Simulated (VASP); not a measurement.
# Lattice of Bi2Pd (Urvantsevite), functional by functional, part 2 of 3

Which functional gives which lattice for Bi2Pd (Urvantsevite)? The starting structure is a measured crystal structure from the Crystallography Open Database. The first relaxation on each setting starts from this cell expanded by 3 % in volume.

VASP 6.6.1.

Results so far: PBEsol 24.12 Å³ an atom; LDA 23.53 Å³ an atom; PBE 25.49 Å³ an atom.

### Step 5. Relaxation with PBEsol + D3(BJ)

Level of this step: PBEsol with D3(BJ); plane waves and PAW (Bi_d, Pd) (VASP).

D3 with Becke-Johnson damping keeps a finite attraction at short range. This run starts from the cell of an earlier relaxation, which isn't shown; the restart sets up the plane waves anew.

File INCAR:

```
SYSTEM = Bi2Pd
PREC = Accurate
ENCUT = 450
EDIFF = 1E-06
NELM = 100
ISMEAR = 1
SIGMA = 0.15
LREAL = .FALSE.
ALGO = Normal
GGA = PS
IVDW = 12
NBANDS = 26
LASPH = .TRUE.
LORBIT = 11
LWAVE = .FALSE.
LCHARG = .FALSE.
KPAR = 8
IBRION = 2
NSW = 50
ISIF = 3
EDIFFG = -0.006
```

File POSCAR:

```
Bi2Pd
1.0
    0.0000000000     -3.3147446471      0.0000000000
   -3.3147446471      0.0000000000      0.0000000000
    1.6573723235     -1.6573723235     -6.2153416153
Bi Pd
2 1
Direct
    0.6407171407      0.3592828593      0.7185657187
    0.3592828593      0.6407171407      0.2814342813
    0.0000000000      0.0000000000      0.0000000000
```

File KPOINTS:

```
Automatic mesh
0
Gamma
12 12 12
0 0 0
```

PAW data sets: Bi_d and Pd (PBE family, release 64).

The run is started by

```console
mpirun -np 8 vasp_std
```

The program printed:

```text
[banner, memory and clock lines left out]
running    8 mpi-ranks, on    1 nodes
[...]
[... a notice as in an earlier step ...]

 [... a notice as in an earlier step ...]

 LDA part: xc-table for (Slater+PW92), standard interpolation
 POSCAR, INCAR and KPOINTS ok, starting setup
[...]
entering main loop
       N       E                     dE             d eps       ncg     rms          rms(c)
DAV:   1     0.395730697653E+03    0.39573E+03   -0.19216E+04  8510   0.176E+03
DAV:   2     0.188190478262E+02   -0.37691E+03   -0.36960E+03  8596   0.468E+02
DAV:   3    -0.143211433047E+02   -0.33140E+02   -0.32663E+02 10272   0.153E+02
DAV:   4    -0.153933385832E+02   -0.10722E+01   -0.10700E+01 10134   0.286E+01
[...]
DAV:  10    -0.152204218665E+02    0.44314E-04   -0.52591E-04  9200   0.167E-01    0.252E-02
DAV:  11    -0.152204197528E+02    0.21138E-05   -0.54684E-05 11000   0.549E-02    0.347E-03
DAV:  12    -0.152204194471E+02    0.30570E-06   -0.27767E-06  7726   0.142E-02
   1 F= -.17034530E+02 E0= -.17034934E+02  d E =-.170345E+02
[...]
N       E                     dE             d eps       ncg     rms          rms(c)
DAV:   1    -0.152210329598E+02   -0.61321E-03   -0.19559E-03  9616   0.472E-01    0.453E-02
DAV:   2    -0.152209885141E+02    0.44446E-04   -0.23560E-04  9362   0.166E-01    0.236E-02
DAV:   3    -0.152209755233E+02    0.12991E-04   -0.45104E-05 10356   0.698E-02    0.115E-02
DAV:   4    -0.152209708535E+02    0.46699E-05   -0.14452E-05 11992   0.445E-02    0.280E-03
DAV:   5    -0.152209703831E+02    0.47038E-06   -0.19480E-06  5512   0.146E-02
   2 F= -.17034532E+02 E0= -.17034937E+02  d E =-.165701E-05
 trial-energy change:   -0.000002  1 .order   -0.000004   -0.000006   -0.000002
 step:   1.3760(harm=  1.3760)  dis= 0.00013  next Energy=   -17.034535 (dE=-0.440E-05)
 reached required accuracy - stopping structural energy minimisation
```

Elapsed: 26 s, on 8 MPI ranks of Intel Xeon 6975P-C (Granite Rapids), shared host; peak memory 2.8 GiB.

OUTCAR, selected parts (step 5):

```text
 Edisp (eV)   -1.81411

 Edisp (eV)   -1.81356

  Total      -0.01104    -0.01104     0.00617     0.00000    -0.00000     0.00000
  in kB      -0.25893    -0.25893     0.14467     0.00000    -0.00000     0.00000
  external pressure =       -0.12 kB  Pullay stress =        0.00 kB

 POSITION                                       TOTAL-FORCE (eV/Angst)
 -----------------------------------------------------------------------------------
      0.00000     -3.31472     -4.46743        -0.000000      0.000000     -0.001933
     -1.65736     -1.65736     -1.74985         0.000000     -0.000000      0.001933
     -1.65736     -1.65736     -6.21728        -0.000000     -0.000000      0.000000
 -----------------------------------------------------------------------------------
    total drift:                               -0.000000      0.000000      0.000000

  FREE ENERGIE OF THE ION-ELECTRON SYSTEM (eV)
  ---------------------------------------------------
  free  energy   TOTEN  =       -17.0345319491 eV

  energy  without entropy=      -17.0357478881  energy(sigma->0) =      -17.03493726

[... 2 parts as in an earlier step ...]

[... 2 further parts left out ...]
[key lines of the parts left out:]
E-fermi :  10.0347
```

With PBEsol + D3(BJ) the relaxed cell holds 22.770 Å³ an atom, -6.90 % against the measured cell, with a = 3.315 Å and c = 12.435 Å. That is -5.59 % from PBEsol.

### Step 6. Relaxation with r2SCAN

r2SCAN adds the kinetic-energy density, costs more than a GGA and is run with LASPH.

Changes to INCAR since step 5:

```diff
@@ -9,6 +9,5 @@
 ALGO = Normal
-GGA = PS
-IVDW = 12
+METAGGA = R2SCAN
+LASPH = .TRUE.
 NBANDS = 26
-LASPH = .TRUE.
 LORBIT = 11
```

File POSCAR:

```
Bi2Pd
1.0
    0.0000000000     -3.3952892937      0.0000000000
   -3.3952892937      0.0000000000      0.0000000000
    1.6976446468     -1.6976446468     -6.5557764574
Bi Pd
2 1
Direct
    0.6370000000      0.3630000000      0.7260000000
    0.3630000000      0.6370000000      0.2740000000
    0.0000000000      0.0000000000      0.0000000000
```

KPOINTS is that of step 5.

The run is started by

```console
mpirun -np 8 vasp_std
```

The program printed:

```text
[banner, memory and clock lines left out]
running    8 mpi-ranks, on    1 nodes
[...]
[... a notice as in an earlier step ...]

 [... a notice as in an earlier step ...]

 LDA part: xc-table for (None), standard interpolation
 POSCAR, INCAR and KPOINTS ok, starting setup
[...]
entering main loop
       N       E                     dE             d eps       ncg     rms          rms(c)
DAV:   1     0.268604086261E+03    0.26860E+03   -0.19613E+04  8486   0.174E+03
DAV:   2    -0.115009298246E+03   -0.38361E+03   -0.37628E+03  8688   0.467E+02
DAV:   3    -0.149221892794E+03   -0.34213E+02   -0.33751E+02 10386   0.156E+02
DAV:   4    -0.150408926267E+03   -0.11870E+01   -0.11848E+01 10592   0.304E+01
[...]
DAV:  12    -0.140390229009E+03   -0.33794E-05   -0.48284E-05  9600   0.481E-02    0.135E-02
DAV:  13    -0.140390229476E+03   -0.46666E-06   -0.13390E-05  9550   0.310E-02    0.343E-03
DAV:  14    -0.140390229223E+03    0.25314E-06   -0.17679E-06  5932   0.938E-03
   1 F= -.14039023E+03 E0= -.14039032E+03  d E =-.140390E+03
[... from here on, the cycles between the ionic steps are left out ...]
   2 F= -.14039351E+03 E0= -.14039355E+03  d E =-.327711E-02
   3 F= -.14039595E+03 E0= -.14039601E+03  d E =-.572434E-02
   4 F= -.14039847E+03 E0= -.14039849E+03  d E =-.251993E-02
   5 F= -.14040205E+03 E0= -.14040194E+03  d E =-.610017E-02
   6 F= -.14040232E+03 E0= -.14040218E+03  d E =-.636564E-02
   7 F= -.14040246E+03 E0= -.14040229E+03  d E =-.136811E-03
   8 F= -.14040246E+03 E0= -.14040230E+03  d E =-.139534E-03
   9 F= -.14040257E+03 E0= -.14040241E+03  d E =-.115545E-03
  10 F= -.14040263E+03 E0= -.14040243E+03  d E =-.175921E-03
  11 F= -.14040266E+03 E0= -.14040247E+03  d E =-.202316E-03
  12 F= -.14040266E+03 E0= -.14040247E+03  d E =-.197101E-03
  13 F= -.14040266E+03 E0= -.14040248E+03  d E =-.201888E-03
  14 F= -.14040266E+03 E0= -.14040247E+03  d E =-.203196E-03
  15 F= -.14040266E+03 E0= -.14040247E+03  d E =-.203167E-03
  16 F= -.14040266E+03 E0= -.14040247E+03  d E =-.202929E-03
  17 F= -.14040267E+03 E0= -.14040247E+03  d E =-.401521E-05
  18 F= -.14040267E+03 E0= -.14040247E+03  d E =-.106441E-04
[...]
reached required accuracy - stopping structural energy minimisation
```

The job ended after 8.1 min (8 MPI ranks; peak memory 2.9 GiB).

OUTCAR, selected parts (step 6):

```text
  Total        0.0036959      0.0036959      0.0012730      0.0000000     -0.0000000      0.0000000
  in kB        0.0781605      0.0781605      0.0269220      0.0000000     -0.0000000      0.0000000
  external PRESSURE =       0.0610810 kB  Pullay stress =       0.0000000 kB

 POSITION                                       TOTAL-FORCE (eV/Angst)
 -----------------------------------------------------------------------------------
     -0.00000     -3.39125     -4.83043        -0.000000      0.000000     -0.005435
     -1.69563     -1.69563     -1.75708         0.000000     -0.000000      0.005435
      1.69563     -1.69563     -6.58750         0.000000      0.000000      0.000000
 -----------------------------------------------------------------------------------
    total drift:                                0.000000     -0.000000     -0.000000

  FREE ENERGIE OF THE ION-ELECTRON SYSTEM (eV)
  ---------------------------------------------------
  free  energy   TOTEN  =      -140.4026723091 eV

  energy  without entropy=     -140.4020778047  energy(sigma->0) =     -140.40247414

[... 2 parts as in an earlier step ...]

[... 2 further parts left out ...]
[key lines of the parts left out:]
E-fermi :   8.6784
```

With r2SCAN the relaxed cell holds 25.253 Å³ an atom, +3.25 % against the measured cell, with a = 3.391 Å and c = 13.175 Å. That is +4.71 % from PBEsol.

### Step 7. Relaxation with r2SCAN + rVV10

rVV10 adds a nonlocal correlation energy for dispersion. This run starts from the cell of an earlier relaxation, which isn't shown; the restart sets up the plane waves anew.

Changes to INCAR since step 6:

```diff
@@ -10,2 +10,6 @@
 METAGGA = R2SCAN
+LUSE_VDW = .TRUE.
+IVDW_NL = 2
+BPARAM = 11.95
+CPARAM = 0.0093
 LASPH = .TRUE.
```

File POSCAR:

```
Bi2Pd
1.0
    0.0000000000     -3.3757924704      0.0000000000
   -3.3757924704      0.0000000000      0.0000000000
    1.6878962351     -1.6878962351     -6.5055283516
Bi Pd
2 1
Direct
    0.6351890959      0.3648109041      0.7296218081
    0.3648109041      0.6351890959      0.2703781919
    0.0000000000      0.0000000000      0.0000000000
```

KPOINTS is that of step 6.

The run is started by

```console
mpirun -np 8 vasp_std
```

The program printed:

```text
[banner, memory and clock lines left out]
running    8 mpi-ranks, on    1 nodes
[...]
[... a notice as in an earlier step ...]

|                                                                             |
|               ----> ADVICE to this user running VASP <----                  |
|                                                                             |
|     You have switched on vdW-DFT.                                           |
|     This routine was written and supplied by Jiri Klimes. We recommend      |
|     that you carefully read and cite the following publications:            |
|       J. Klimes, D.R. Bowler, A. Michelides                                 |
|          J. Phys.: Cond Matt. 22 022201 (2010)                              |
|       J. Klimes, D.R. Bowler, A. Michelides                                 |
|          Phys. Rev. B. 83, 195131 (2011)                                    |
|     and references therein.                                                 |
[...]
Total rVV10 correction in eV:      1.0208121    46.2803332
Total rVV10 correction in eV:      1.0208121    46.2803332
Total rVV10 correction in eV:      1.0208121    46.2803332
DAV:  14    -0.139375236524E+03    0.54625E-06   -0.26440E-06  6620   0.125E-02
Total rVV10 correction in eV:      1.0208175    46.2803332
Total rVV10 correction in eV:      1.0208175    46.2803332
Total rVV10 correction in eV:      1.0208175    46.2803332
Total rVV10 correction in eV:      1.0208175    46.2803332
Total rVV10 correction in eV:      1.0208175    46.2803332
Total rVV10 correction in eV:      1.0208175    46.2803332
Total rVV10 correction in eV:      1.0208175    46.2803332
Total rVV10 correction in eV:      1.0208175    46.2803332
Total rVV10 correction in eV:      1.0208152    46.2803332
Total rVV10 correction in eV:      1.0208152    46.2803332
Total rVV10 correction in eV:      1.0208152    46.2803332
Total rVV10 correction in eV:      1.0208152    46.2803332
Total rVV10 correction in eV:      1.0208152    46.2803332
Total rVV10 correction in eV:      1.0208152    46.2803332
Total rVV10 correction in eV:      1.0208152    46.2803332
Total rVV10 correction in eV:      1.0208152    46.2803332
   1 F= -.13937524E+03 E0= -.13937522E+03  d E =-.139375E+03
[...]
reached required accuracy - stopping structural energy minimisation
```

Run time: 55 s. Hardware: 8 MPI ranks; peak memory 3.7 GiB.

From OUTCAR (step 7):

```text
  Total       -0.0049882     -0.0049882     -0.0155265      0.0000000      0.0000000     -0.0000000
  in kB       -0.1078003     -0.1078003     -0.3355454      0.0000000      0.0000000     -0.0000000
  external PRESSURE =      -0.1837153 kB  Pullay stress =       0.0000000 kB

 POSITION                                       TOTAL-FORCE (eV/Angst)
 -----------------------------------------------------------------------------------
     -0.00000     -3.37579     -4.74658        -0.000000      0.000000     -0.004006
     -1.68790     -1.68790     -1.75895         0.000000     -0.000000      0.004006
      0.00000      0.00000      0.00000         0.000000      0.000000      0.000000
 -----------------------------------------------------------------------------------
    total drift:                               -0.000000     -0.000000     -0.000000

  FREE ENERGIE OF THE ION-ELECTRON SYSTEM (eV)
  ---------------------------------------------------
  free  energy   TOTEN  =      -139.3752365236 eV

  energy  without entropy=     -139.3751962591  energy(sigma->0) =     -139.37522310

[... 2 parts as in an earlier step ...]

[... 2 further parts left out ...]
[key lines of the parts left out:]
E-fermi :   8.9496
```

With r2SCAN + rVV10 the relaxed cell holds 24.712 Å³ an atom, +1.04 % against the measured cell, with a = 3.376 Å and c = 13.011 Å. That is +2.46 % from PBEsol.

### Step 8. Relaxation with rev-vdW-DF2

rev-vdW-DF2 revises the exchange of vdW-DF2 for solids.

Changes to INCAR since step 7:

```diff
@@ -9,7 +9,8 @@
 ALGO = Normal
-METAGGA = R2SCAN
+GGA = MK
+AGGAC = 0
 LUSE_VDW = .TRUE.
-IVDW_NL = 2
-BPARAM = 11.95
-CPARAM = 0.0093
+PARAM1 = 0.1234
+PARAM2 = 0.711357
+ZAB_VDW = -1.8867
 LASPH = .TRUE.
```

File POSCAR:

```
Bi2Pd
1.0
    0.0000000000     -3.3952892937      0.0000000000
   -3.3952892937      0.0000000000      0.0000000000
    1.6976446468     -1.6976446468     -6.5557764574
Bi Pd
2 1
Direct
    0.6370000000      0.3630000000      0.7260000000
    0.3630000000      0.6370000000      0.2740000000
    0.0000000000      0.0000000000      0.0000000000
```

KPOINTS is that of step 7.

The run is started by

```console
mpirun -np 8 vasp_std
```

The program printed:

```text
[banner, memory and clock lines left out]
running    8 mpi-ranks, on    1 nodes
[...]
[... a notice as in an earlier step ...]

 [... a notice as in an earlier step ...]

 [... a notice as in an earlier step ...]

 LDA part: xc-table for (Slater+PW92), standard interpolation
 POSCAR, INCAR and KPOINTS ok, starting setup
[...]
entering main loop
       N       E                     dE             d eps       ncg     rms          rms(c)
DAV:   1     0.401112126347E+03    0.40111E+03   -0.19188E+04  8502   0.170E+03
DAV:   2     0.286227063827E+02   -0.37249E+03   -0.36542E+03  8686   0.455E+02
DAV:   3    -0.427695066669E+01   -0.32900E+02   -0.32461E+02 10364   0.151E+02
DAV:   4    -0.535177512285E+01   -0.10748E+01   -0.10727E+01 10154   0.289E+01
[...]
DAV:  10    -0.520946978256E+01    0.31297E-05   -0.38601E-04  8962   0.131E-01    0.298E-02
DAV:  11    -0.520947420272E+01   -0.44202E-05   -0.60075E-05 11772   0.554E-02    0.556E-03
DAV:  12    -0.520947366636E+01    0.53636E-06   -0.38710E-06  7788   0.168E-02
   1 F= -.52094737E+01 E0= -.52095112E+01  d E =-.520947E+01
[... from here on, the cycles between the ionic steps are left out ...]
   2 F= -.52108036E+01 E0= -.52108169E+01  d E =-.132995E-02
   3 F= -.52138183E+01 E0= -.52138429E+01  d E =-.434460E-02
   4 F= -.52143484E+01 E0= -.52143457E+01  d E =-.530106E-03
   5 F= -.52149721E+01 E0= -.52149120E+01  d E =-.115379E-02
   6 F= -.52149754E+01 E0= -.52149179E+01  d E =-.115715E-02
   7 F= -.52149918E+01 E0= -.52149369E+01  d E =-.163495E-04
   8 F= -.52149950E+01 E0= -.52149420E+01  d E =-.196043E-04
   9 F= -.52150025E+01 E0= -.52149509E+01  d E =-.751746E-05
  10 F= -.52150119E+01 E0= -.52149645E+01  d E =-.169143E-04
  11 F= -.52149699E+01 E0= -.52149315E+01  d E =0.251267E-04
  12 F= -.52150079E+01 E0= -.52149637E+01  d E =-.129073E-04
  13 F= -.52150122E+01 E0= -.52149657E+01  d E =-.171703E-04
[...]
reached required accuracy - stopping structural energy minimisation
```

Wall time 4.5 min (8 MPI ranks); peak memory 4.4 GiB.

(Part 2 of 3 ends here.)

[Lines on the potential files, build, host, timing and source positions are cut from VASP's logs without a mark.]

[Logs are printed without paths, hosts, clocks, repeated set-up lines and the standing remarks that a program may print on its own settings, such as how far it seeks lower states.]

[Hosts, paths, dates, database ids (printed as entryN), source tags and the programs' standing remarks are cut or masked in the printed files.]
